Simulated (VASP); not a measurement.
# Ta4In3O16 (a cell with a defect): single point with PBE

Crystal: Ta4In3O16 (a cell with a defect).

```xyz
23
Lattice="9.7412 0.0000 0.0000 0.0000 5.8234 0.0000 -0.1293 0.0000 5.1986" Properties=species:S:1:pos:R:3 pbc="T T T"
O     0.9579    0.6279    3.3697
O     3.5430    0.5864    4.7152
O     3.8115    4.9735    2.0845
O     1.5620    5.0552    0.6039
O     1.4888    2.3068    0.4151
O     3.4180    2.0832    2.3413
O     3.5802    3.2850    4.9845
O     1.4814    3.5001    3.1082
O     5.8299    0.8540    3.1018
O     8.0708    0.8658    4.7069
O     8.6817    5.1288    1.8249
O     6.0802    5.2426    0.4800
O     6.0461    2.5381    0.2167
O     8.1015    2.3396    2.1240
O     8.1943    3.6329    4.7465
O     6.1782    3.7487    2.8727
Ta    2.4867    3.7205    1.4833
Ta    2.2230    1.8129    3.9546
Ta    7.3660    3.9958    1.2812
Ta    7.1156    2.1050    3.7571
In   -0.2099    5.3256    4.7033
In    4.8502    1.0190    1.2366
In    4.7487    4.8034    3.9694
```

* Program: VASP 6.6.1
* Task: single point
* Functional: PBE
* Potentials or basis: VASP PAW PBE potentials, release 64 (O, Ta_pv, In_d)
* Cutoff: 520 eV
* k mesh: 2 × 3 × 3
* Occupations: fermi-dirac, width 0.05 eV
* Spin: no spin polarisation
* Dipole correction: no
* Further INCAR settings: LREAL = Auto; ALGO = Fast; EDIFF = 1e-06; NBANDS = 106

```
Pressure               : 8.4 GPa
Largest force          : 0.966 eV/Å
Band gap on the k mesh : none (metal or under the smearing width)
```

Forces on the atoms (eV/Å):
```
O   -0.081 -0.133 -0.130
O    0.021 -0.008  0.027
O    0.041  0.118  0.002
O   -0.225  0.245  0.056
O   -0.056  0.094  0.021
O    0.024  0.074 -0.012
O   -0.037  0.047  0.013
O   -0.147  0.090  0.146
O   -0.006 -0.094  0.013
O    0.254 -0.065  0.173
O    0.178  0.132  0.154
O   -0.021  0.063 -0.013
O    0.047  0.003  0.031
O    0.112 -0.038 -0.039
O    0.103  0.071 -0.058
O   -0.054 -0.019  0.068
Ta   0.067  0.028 -0.016
Ta   0.094  0.117  0.059
Ta  -0.161 -0.140  0.007
Ta  -0.032  0.059  0.108
In  -0.110 -0.705 -0.652
In  -0.027  0.026  0.027
In   0.018  0.035  0.016
```

Stress tensor (GPa, compression positive):
```
 8.46 -2.39  2.33
-2.39  8.67 -0.94
 2.33 -0.94  8.06
```

Levels at points of the mesh, in eV from the Fermi level:
```
           k point  band 87  band 88  band 89  band 90  band 91  band 92  band 93  band 94
(0.00, 0.00, 0.00)    -0.21    -0.09    -0.06     0.01     0.04     4.09     4.65     4.83
(0.50, 0.00, 0.00)    -0.25    -0.17    -0.04     0.03     0.05     4.35     4.62     4.76
```

Run time: 16 min on 1 thread of Intel(R) Xeon(R) Platinum 8488C (Sapphire Rapids), on a shared host, peak memory 0.47 GiB.

Caveat: the k mesh is coarse (spacing up to 0.40 Å⁻¹), so the values aren't converged; an odd number of electrons without spin polarisation forces a metal; a magnetic or distorted state may lie lower. The run has no spin-orbit coupling, so splittings on Ta are missing.
